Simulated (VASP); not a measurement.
# Gap of SnO2 (Cassiterite), level by level, part 4 of 6

How far up the ladder of functionals must one climb to get the gap of SnO2 (Cassiterite) right? LASPH is on for some levels and off for others; the table marks which. The start is a cell from a database of measured crystal structures.

VASP 6.6.1, plane waves and PAW; the level of theory is named at each step.

Still holding for the runs below: Spin-orbit coupling is off here; with elements this heavy it splits and shifts levels by tenths of an eV or more.

So far, least gap on mesh and path (eV): step 2 (bands, level LDA, k 3×3×4) 1.17; step 4 (bands, level r2SCAN, k 3×3×4) 1.98; step 5 (bands, level TB-mBJ, k 3×3×4) 3.18; step 6 (bands, level BLYP, k 3×3×4) 1.35; step 7 (bands, level SCAN, k 3×3×4) 1.87.

## (8) Starting orbitals for the hybrid

This step: PBE; plane waves and PAW (Sn_d, O) (VASP 6.6.1).

A hybrid converges badly from random orbitals, so a cheap semilocal run writes a WAVECAR on the same mesh first.

INCAR

```
SYSTEM = SnO2
PREC = Accurate
ENCUT = 520
EDIFF = 1E-05
NELM = 100
ISMEAR = 0
SIGMA = 0.02
LREAL = .FALSE.
ALGO = Normal
GGA = PE
NBANDS = 32
LORBIT = 11
LWAVE = .TRUE.
LCHARG = .FALSE.
KPAR = 4
NCORE = 2
```

POSCAR

```
SnO2
1.0
    4.7380000000      0.0000000000      0.0000000000
    0.0000000000      4.7380000000      0.0000000000
    0.0000000000      0.0000000000      3.1865000000
Sn O
2 4
Direct
    0.0000000000      0.0000000000      0.0000000000
    0.5000000000      0.5000000000      0.5000000000
    0.3071000000      0.3071000000      0.0000000000
    0.1929000000      0.8071000000      0.5000000000
    0.6929000000      0.6929000000      0.0000000000
    0.8071000000      0.1929000000      0.5000000000
```

KPOINTS

```
Automatic mesh
0
Gamma
3 3 4
0 0 0
```

Potentials, in the order of the species: Sn_d and O (PBE family, release 64).

Command:

```
$ mpirun -np 8 vasp_std
```

Numbers of over 12 decimals in the logs are rounded to 6 here.

Log:

```text
[... set-up lines as in an earlier step ...]
 entering main loop
       N       E                     dE             d eps       ncg     rms          rms(c)
DAV:   1     0.620638638708E+03    0.62064E+03   -0.26808E+04   648   0.255E+03
DAV:   2     0.483130890641E+02   -0.57233E+03   -0.54537E+03   656   0.660E+02
DAV:   3    -0.392498295596E+02   -0.87563E+02   -0.86817E+02   672   0.216E+02
DAV:   4    -0.432862793587E+02   -0.40364E+01   -0.40270E+01   688   0.519E+01
DAV:   5    -0.434128741754E+02   -0.12659E+00   -0.12658E+00   712   0.932E+00    0.161E+01
DAV:   6    -0.370419454242E+02    0.63709E+01   -0.22764E+01   912   0.689E+01    0.602E+00
DAV:   7    -0.371676566212E+02   -0.12571E+00   -0.21378E+00   672   0.842E+00    0.329E+00
DAV:   8    -0.371489283323E+02    0.18728E-01   -0.23176E-01   816   0.512E+00    0.723E-01
DAV:   9    -0.371383726441E+02    0.10556E-01   -0.60071E-02   904   0.370E+00    0.137E-01
DAV:  10    -0.371390432645E+02   -0.67062E-03   -0.45059E-03   760   0.536E-01    0.524E-02
DAV:  11    -0.371391635989E+02   -0.12033E-03   -0.23552E-04   744   0.121E-01    0.150E-02
DAV:  12    -0.371391647722E+02   -0.11734E-05   -0.13737E-05   488   0.428E-02
   1 F= -.37139165E+02 E0= -.37139165E+02  d E =-.260382E-33
 writing wavefunctions
```

It took 2.8 s on 8 MPI ranks of AMD EPYC 9R45, shared host; peak memory 1.1 GiB; 18 s of CPU time.

OUTCAR, selected parts (step 8):

```text
   k-points           NKPTS =      9   k-points in BZ     NKDIM =      9   number of bands    NBANDS=     32

   NELECT =      52.0000    total number of electrons

 E-fermi :   6.3253

 k-point     1 :       0.0000    0.0000    0.0000
  band No.  band energies     occupation
    ...
     22       4.9163      2.00000
     23       4.9163      2.00000
     24       5.3729      2.00000
     25       5.3729      2.00000
     26       6.1588      2.00000
     27       7.4156      0.00000
     28      12.2928      0.00000
     29      12.4935      0.00000
     30      12.4935      0.00000
     31      16.6300      0.00000
    ...

  Total        4.6910636      4.6910636      6.2085250     -0.0000000      0.0000000      0.0000000
  in kB      105.0697910    105.0697910    139.0576801     -0.0000000      0.0000000      0.0000000
  external PRESSURE =     116.3990874 kB  Pullay stress =       0.0000000 kB

 POSITION                                       TOTAL-FORCE (eV/Angst)
 -----------------------------------------------------------------------------------
      0.00000      0.00000      0.00000         0.000000      0.000000      0.000000
      2.36900      2.36900      1.59325         0.000000      0.000000      0.000000
      1.45504      1.45504      0.00000        -0.207684     -0.207684     -0.000000
      0.91396      3.82404      1.59325         0.207684     -0.207684      0.000000
      3.28296      3.28296      0.00000         0.207684      0.207684      0.000000
      3.82404      0.91396      1.59325        -0.207684      0.207684      0.000000
 -----------------------------------------------------------------------------------
    total drift:                               -0.000000      0.000000      0.000000

  FREE ENERGIE OF THE ION-ELECTRON SYSTEM (eV)
  ---------------------------------------------------
  free  energy   TOTEN  =       -37.1391647722 eV

  energy  without entropy=      -37.1391647722  energy(sigma->0) =      -37.13916477

[... 8 parts as in an earlier step ...]

[... 8 further parts left out ...]
```

The gap is read on the k-mesh alone, so it is an upper bound where the band edges lie off the mesh. At this level the cell is under a pressure of 11.6 GPa, so at these settings it is away from equilibrium.

A gap read on the k-mesh alone can miss the band edges.

This step gave:

```yaml
scf_cycles: 12
bands: 32
free_energy_toten: -37.14 eV
fermi_energy: 6.325 eV
pressure: 11.64 GPa
gap_on_the_k_mesh: 1.257 eV
least_direct_gap_on_the_k_mesh: 1.257 eV
```

Force by atom:

```csv
atom,x (eV/Å),y (eV/Å),z (eV/Å),size
Sn1,0.000,0.000,0.000,0.000
Sn2,0.000,0.000,0.000,0.000
O3,-0.208,-0.208,0.000,0.294
O4,0.208,-0.208,0.000,0.294
O5,0.208,0.208,0.000,0.294
O6,-0.208,0.208,0.000,0.294
```

## (9) Bands with HSE06, k 3×3×4

This step: HSE06; plane waves and PAW (Sn_d, O) (VASP 6.6.1).

HSE06 mixes in a quarter of exact exchange at short range, at far higher cost; in semiconductors this cures much of the gap error, while metals seldom gain.

INCAR

```
SYSTEM = SnO2
PREC = Accurate
ENCUT = 520
EDIFF = 1E-06
NELM = 100
ISMEAR = 0
SIGMA = 0.02
LREAL = .FALSE.
ALGO = Normal
LHFCALC = .TRUE.
AEXX = 0.25
GGA = PE
HFSCREEN = 0.2
LASPH = .TRUE.
NBANDS = 32
PRECFOCK = Fast
LORBIT = 11
LWAVE = .FALSE.
LCHARG = .FALSE.
KPAR = 4
```

POSCAR is that of step 8.

KPOINTS is that of step 8.

KPOINTS_OPT

```
Line mode
6
Line-mode
Reciprocal
  0.00000000   0.00000000   0.00000000 GAMMA
  0.00000000   0.50000000   0.00000000 X

  0.00000000   0.50000000   0.00000000 X
  0.50000000   0.50000000   0.00000000 M

  0.50000000   0.50000000   0.00000000 M
  0.00000000   0.00000000   0.00000000 GAMMA

  0.00000000   0.00000000   0.00000000 GAMMA
  0.00000000   0.00000000   0.50000000 Z

  0.00000000   0.00000000   0.50000000 Z
  0.00000000   0.50000000   0.50000000 R

  0.00000000   0.50000000   0.50000000 R
  0.50000000   0.50000000   0.50000000 A

  0.50000000   0.50000000   0.50000000 A
  0.00000000   0.00000000   0.50000000 Z

  0.00000000   0.50000000   0.00000000 X
  0.00000000   0.50000000   0.50000000 R

  0.50000000   0.50000000   0.00000000 M
  0.50000000   0.50000000   0.50000000 A
```

The WAVECAR or CHGCAR of an earlier step is read.

Command:

```
$ mpirun -np 8 vasp_std
```

Log:

```text
[banner, memory and clock lines left out]
running    8 mpi-ranks, on    1 nodes
[...]
|                                                                             |
|           W    W    AA    RRRRR   N    N  II  N    N   GGGG   !!!           |
|           W    W   A  A   R    R  NN   N  II  NN   N  G    G  !!!           |
|           W    W  A    A  R    R  N N  N  II  N N  N  G       !!!           |
|           W WW W  AAAAAA  RRRRR   N  N N  II  N  N N  G  GGG   !            |
|           WW  WW  A    A  R   R   N   NN  II  N   NN  G    G                |
|           W    W  A    A  R    R  N    N  II  N    N   GGGG   !!!           |
|                                                                             |
|     For optimal performance we recommend to set                             |
|       NCORE = 2 up to number-of-cores-per-socket                            |
|     NCORE specifies how many cores store one orbital (NPAR=cpu/NCORE).      |
|     This setting can greatly improve the performance of VASP for DFT.       |
[...]
DAV:  10    -0.474710761259E+02    0.21317E-06   -0.18061E-06   504   0.123E-02
   1 F= -.47471076E+02 E0= -.47471076E+02  d E =-.914092E-46
 Start KPOINTS_OPT (optional k-point list driver)
k-point batch [1-9\54]
       N       E                     dE             ncg
DAV:   1     0.335437741517E+04   -0.18888E+04      632
DAV:   2    -0.239712556860E+04   -0.57515E+04      616
DAV:   3    -0.343020476025E+04   -0.10331E+04      632
DAV:   4    -0.349859650189E+04   -0.68392E+02      688
[...]
DAV:   8    -0.350081319784E+04   -0.78067E-04      712
DAV:   9    -0.350081320023E+04   -0.23873E-05      504
DAV:  10    -0.350081320036E+04   -0.13423E-06      480
[...]
k-point batch [46-54\54]
       N       E                     dE             ncg
DAV:   1     0.309507238413E+04   -0.12374E+05      656
DAV:   2    -0.253555075546E+04   -0.56306E+04      640
DAV:   3    -0.351604950415E+04   -0.98050E+03      664
DAV:   4    -0.357308908490E+04   -0.57040E+02      672
DAV:   5    -0.357495024084E+04   -0.18612E+01      752
DAV:   6    -0.357501661027E+04   -0.66369E-01      800
DAV:   7    -0.357501948568E+04   -0.28754E-02      840
DAV:   8    -0.357501954412E+04   -0.58441E-04      792
DAV:   9    -0.357501954485E+04   -0.73673E-06      472
```

Elapsed: 10 min, on 8 MPI ranks; peak memory 2.4 GiB; 81 min of CPU time.

OUTCAR, selected parts (step 9):

```text
 POSITION                                       TOTAL-FORCE (eV/Angst)
 -----------------------------------------------------------------------------------
      0.00000      0.00000      0.00000         0.000000      0.000000     -0.000000
      2.36900      2.36900      1.59325         0.000000      0.000000     -0.000000
      1.45504      1.45504      0.00000        -0.142233     -0.142233     -0.000000
      0.91396      3.82404      1.59325         0.142233     -0.142233     -0.000000
      3.28296      3.28296      0.00000         0.142233      0.142233      0.000000
      3.82404      0.91396      1.59325        -0.142233      0.142233      0.000000
 -----------------------------------------------------------------------------------
    total drift:                               -0.000004      0.000004      0.000003

  FREE ENERGIE OF THE ION-ELECTRON SYSTEM (eV)
  ---------------------------------------------------
  free  energy   TOTEN  =       -47.4710761259 eV

  energy  without entropy=      -47.4710761259  energy(sigma->0) =      -47.47107613

[... 1 part as in an earlier step ...]

[... 2 further parts left out ...]
[key lines of the parts left out:]
E-fermi :   4.9823
```

The k-mesh is coarse for exact exchange; levels may shift by about 0.1 eV on a finer one.

The electronic bands at the labelled points (eV, zero at the valence-band top; v1 is the highest filled band, c1 the lowest empty one):

```csv
point,v4,v3,v2,v1,c1,c2,c3,c4
Γ,-1.03,-0.72,-0.72,0.00,3.06,8.21,8.26,8.26
0.40 of the way,-1.02,-0.99,-0.69,-0.20,3.94,7.86,8.42,8.63
X,-0.98,-0.98,-0.60,-0.60,6.37,6.37,9.04,9.04
0.60 of the way,-1.07,-1.07,-0.85,-0.85,6.68,6.68,9.35,9.35
M,-1.12,-1.12,-0.98,-0.98,6.84,6.84,9.50,9.50
0.60 of the way,-1.06,-0.97,-0.78,-0.35,4.59,7.63,8.75,8.80
Γ,-1.03,-0.72,-0.72,0.00,3.06,8.21,8.26,8.26
0.60 of the way,-2.63,-0.91,-0.91,-0.75,6.42,9.25,10.81,11.17
Z,-1.77,-1.77,-1.36,-1.36,8.41,8.41,11.87,11.87
0.60 of the way,-1.37,-1.37,-0.92,-0.92,8.56,8.56,10.66,10.66
R,-1.16,-1.16,-0.50,-0.50,8.70,8.70,10.10,10.10
0.60 of the way,-1.04,-1.04,-0.99,-0.99,7.35,7.35,10.85,10.85
A,-0.97,-0.97,-0.91,-0.91,6.92,6.92,10.87,10.87
0.40 of the way,-1.21,-1.20,-1.06,-0.72,7.54,7.92,10.29,11.64
Z,-1.77,-1.77,-1.36,-1.36,8.41,8.41,11.87,11.87
jump to X,-0.98,-0.98,-0.60,-0.60,6.37,6.37,9.04,9.04
0.40 of the way,-1.20,-1.20,-0.79,-0.79,7.31,7.31,10.42,10.42
R,-1.16,-1.16,-0.50,-0.50,8.70,8.70,10.10,10.10
jump to M,-1.12,-1.12,-0.98,-0.98,6.84,6.84,9.50,9.50
0.60 of the way,-0.93,-0.93,-0.78,-0.78,7.19,7.19,11.05,11.05
A,-0.97,-0.97,-0.91,-0.91,6.92,6.92,10.87,10.87
```

Of the projections kept (Sn, O), the largest for each band there; the rest of the weight can lie on other orbitals:

```csv
point,v4,v3,v2,v1,c1,c2,c3,c4
Γ,O 0.84,O 0.99,O 0.99,O 1.00,Sn 0.66,Sn 0.70,Sn 0.80,Sn 0.80
X,O 0.86,O 0.86,O 0.97,O 0.97,Sn 0.53,Sn 0.53,Sn 0.76,Sn 0.76
M,O 0.84,O 0.84,O 0.96,O 0.96,Sn 0.58,Sn 0.58,Sn 0.58,Sn 0.58
Γ,O 0.84,O 0.99,O 0.99,O 1.00,Sn 0.66,Sn 0.70,Sn 0.80,Sn 0.80
Z,O 0.97,O 0.97,O 0.94,O 0.94,Sn 0.54,Sn 0.54,O 0.56,O 0.56
R,O 1.00,O 1.00,O 0.86,O 0.86,Sn 0.54,Sn 0.54,Sn 0.71,Sn 0.71
```

The gap is 3.06 eV, direct at Γ. Against LDA that is +1.89 eV; this run took 25 times the core time, on fewer points of the path.

## (10) Bands with B3LYP, k 3×3×4

This step: B3LYP; plane waves and PAW (Sn_d, O) (VASP 6.6.1).

B3LYP, with a fifth of exact exchange, was fitted to molecules.

Changes to INCAR since step 9:

```diff
@@ -10,5 +10,7 @@
 LHFCALC = .TRUE.
-AEXX = 0.25
-GGA = PE
-HFSCREEN = 0.2
+AEXX = 0.2
+GGA = B3
+AGGAX = 0.72
+AGGAC = 0.81
+ALDAC = 0.19
 LASPH = .TRUE.
@@ -16,2 +18,3 @@
 PRECFOCK = Fast
+HFRCUT = -1
 LORBIT = 11
```

POSCAR is that of step 9.

KPOINTS is that of step 9.

KPOINTS_OPT is that of step 9.

Command:

```
$ mpirun -np 8 vasp_std
```

Log:

```text
[banner, memory and clock lines left out]
running    8 mpi-ranks, on    1 nodes
[...]
[... a notice as in an earlier step ...]

 [... a notice as in an earlier step ...]

 LDA part: xc-table for (Slater(with rela. corr.)+VWN3), standard interpolation
 found WAVECAR, reading the header
 POSCAR, INCAR and KPOINTS ok, starting setup
[...]
HFRCUT set to (new)   8.503009
 reading WAVECAR
 the WAVECAR file was read successfully
 initial charge from wavefunction
 entering main loop
       N       E                     dE             d eps       ncg     rms          rms(c)
DAV:   1    -0.458754081348E+02   -0.45875E+02   -0.67437E-01   736   0.848E+00    0.141E+00
DAV:   2    -0.458394562668E+02    0.35952E-01   -0.12919E-01   816   0.560E+00    0.808E-01
DAV:   3    -0.458363540384E+02    0.31022E-02   -0.58725E-02   920   0.232E+00    0.523E-01
DAV:   4    -0.458378882024E+02   -0.15342E-02   -0.57038E-03   712   0.532E-01    0.296E-01
DAV:   5    -0.458375480945E+02    0.34011E-03   -0.74942E-04   896   0.334E-01    0.148E-01
[...]
DAV:   9    -0.458375389310E+02    0.10534E-06   -0.19074E-06   480   0.134E-02
   1 F= -.45837539E+02 E0= -.45837539E+02  d E =-.436923E-26
 Start KPOINTS_OPT (optional k-point list driver)
k-point batch [1-9\54]
       N       E                     dE             ncg
DAV:   1     0.350338482093E+04   -0.17398E+04      624
DAV:   2    -0.231232422568E+04   -0.58157E+04      632
DAV:   3    -0.332423277178E+04   -0.10119E+04      640
DAV:   4    -0.338585111800E+04   -0.61618E+02      696
[...]
DAV:   8    -0.338778709343E+04   -0.55450E-04      704
DAV:   9    -0.338778709518E+04   -0.17474E-05      488
DAV:  10    -0.338778709534E+04   -0.16836E-06      488
[...]
k-point batch [46-54\54]
       N       E                     dE             ncg
DAV:   1     0.317978791031E+04   -0.12290E+05      656
DAV:   2    -0.244906275029E+04   -0.56289E+04      648
DAV:   3    -0.340497747921E+04   -0.95591E+03      664
DAV:   4    -0.345850526496E+04   -0.53528E+02      688
DAV:   5    -0.346026956636E+04   -0.17643E+01      760
DAV:   6    -0.346033270457E+04   -0.63138E-01      824
DAV:   7    -0.346033503289E+04   -0.23283E-02      840
DAV:   8    -0.346033507311E+04   -0.40222E-04      792
DAV:   9    -0.346033507352E+04   -0.40662E-06      496
```

Run time: 9.8 min. Hardware: 8 MPI ranks; peak memory 1.6 GiB.

From OUTCAR (step 10):

```text
 POSITION                                       TOTAL-FORCE (eV/Angst)
 -----------------------------------------------------------------------------------
      0.00000      0.00000      0.00000        -0.000000     -0.000000     -0.000000
      2.36900      2.36900      1.59325        -0.000000     -0.000000     -0.000000
      1.45504      1.45504      0.00000        -0.202675     -0.202675     -0.000000
      0.91396      3.82404      1.59325         0.202675     -0.202675     -0.000000
      3.28296      3.28296      0.00000         0.202675      0.202675      0.000000
      3.82404      0.91396      1.59325        -0.202675      0.202675      0.000000
 -----------------------------------------------------------------------------------
    total drift:                                0.000006     -0.000001      0.000004

  FREE ENERGIE OF THE ION-ELECTRON SYSTEM (eV)
  ---------------------------------------------------
  free  energy   TOTEN  =       -45.8375389310 eV

  energy  without entropy=      -45.8375389310  energy(sigma->0) =      -45.83753893

[... 2 parts as in an earlier step ...]

[... 1 further part left out ...]
[key lines of the parts left out:]
E-fermi :   5.0031
```

The k-mesh is coarse for unscreened exact exchange, which converges slowly with it.

Electronic bands along the path, in eV, zero at the valence-band top; v1 is the highest filled band, c1 the lowest empty one:

```csv
point,v4,v3,v2,v1,c1,c2,c3,c4
Γ,-1.04,-0.71,-0.71,0.00,3.34,8.44,8.61,8.61
0.40 of the way,-1.03,-1.01,-0.69,-0.19,4.21,8.11,8.77,8.95
X,-0.99,-0.99,-0.60,-0.60,6.62,6.62,9.36,9.36
0.60 of the way,-1.08,-1.08,-0.83,-0.83,6.90,6.90,9.66,9.66
M,-1.12,-1.12,-0.96,-0.96,7.05,7.05,9.80,9.80
0.60 of the way,-1.07,-0.99,-0.77,-0.34,4.85,7.87,9.06,9.14
Γ,-1.04,-0.71,-0.71,0.00,3.34,8.44,8.61,8.61
0.60 of the way,-2.58,-0.90,-0.90,-0.74,6.65,9.38,11.17,11.46
Z,-1.73,-1.73,-1.32,-1.32,8.56,8.56,12.23,12.23
0.60 of the way,-1.34,-1.34,-0.92,-0.92,8.71,8.71,10.99,10.99
R,-1.14,-1.14,-0.51,-0.51,8.84,8.84,10.45,10.45
0.60 of the way,-1.02,-1.02,-0.98,-0.98,7.58,7.58,11.16,11.16
A,-0.95,-0.95,-0.89,-0.89,7.15,7.15,11.20,11.20
0.40 of the way,-1.18,-1.18,-1.03,-0.73,7.75,8.13,10.59,11.95
Z,-1.73,-1.73,-1.32,-1.32,8.56,8.56,12.23,12.23
jump to X,-0.99,-0.99,-0.60,-0.60,6.62,6.62,9.36,9.36
0.40 of the way,-1.21,-1.21,-0.78,-0.78,7.51,7.51,10.69,10.69
R,-1.14,-1.14,-0.51,-0.51,8.84,8.84,10.45,10.45
jump to M,-1.12,-1.12,-0.96,-0.96,7.05,7.05,9.80,9.80
0.60 of the way,-0.91,-0.91,-0.78,-0.78,7.40,7.40,11.36,11.36
A,-0.95,-0.95,-0.89,-0.89,7.15,7.15,11.20,11.20
```

Of the projections kept (Sn, O), the largest for each band there; the rest of the weight can lie on other orbitals:

```csv
point,v4,v3,v2,v1,c1,c2,c3,c4
Γ,O 0.85,O 0.99,O 0.99,O 1.00,Sn 0.66,Sn 0.67,Sn 0.80,Sn 0.80
X,O 0.87,O 0.87,O 0.97,O 0.97,Sn 0.53,Sn 0.53,Sn 0.76,Sn 0.76
M,O 0.85,O 0.85,O 0.96,O 0.96,Sn 0.57,Sn 0.57,Sn 0.58,Sn 0.58
Γ,O 0.85,O 0.99,O 0.99,O 1.00,Sn 0.66,Sn 0.67,Sn 0.80,Sn 0.80
Z,O 0.97,O 0.97,O 0.94,O 0.94,Sn 0.53,Sn 0.53,O 0.56,O 0.56
R,O 1.00,O 1.00,O 0.87,O 0.87,Sn 0.53,Sn 0.53,Sn 0.71,Sn 0.71
```

The gap is 3.34 eV, direct at Γ. Against LDA that is +2.17 eV; this run took 23 times the core time, on fewer points of the path.

[end of part 4 of 6]

[Lines on the potential files, build, host, timing and source positions are cut from VASP's logs without a mark.]

[Logs are printed without paths, hosts, clocks, repeated set-up lines and the standing remarks that a program may print on its own settings, such as how far it seeks lower states.]

[Hosts, paths, dates, database ids (printed as entryN), source tags and the programs' standing remarks are cut or masked in the printed files.]

[A measured line is paired with the nearest computed mode of its activity, which favours agreement.]

[In band tables of VASP the shares of atoms and orbitals are scaled to a sum of 1 inside the atoms' spheres.]
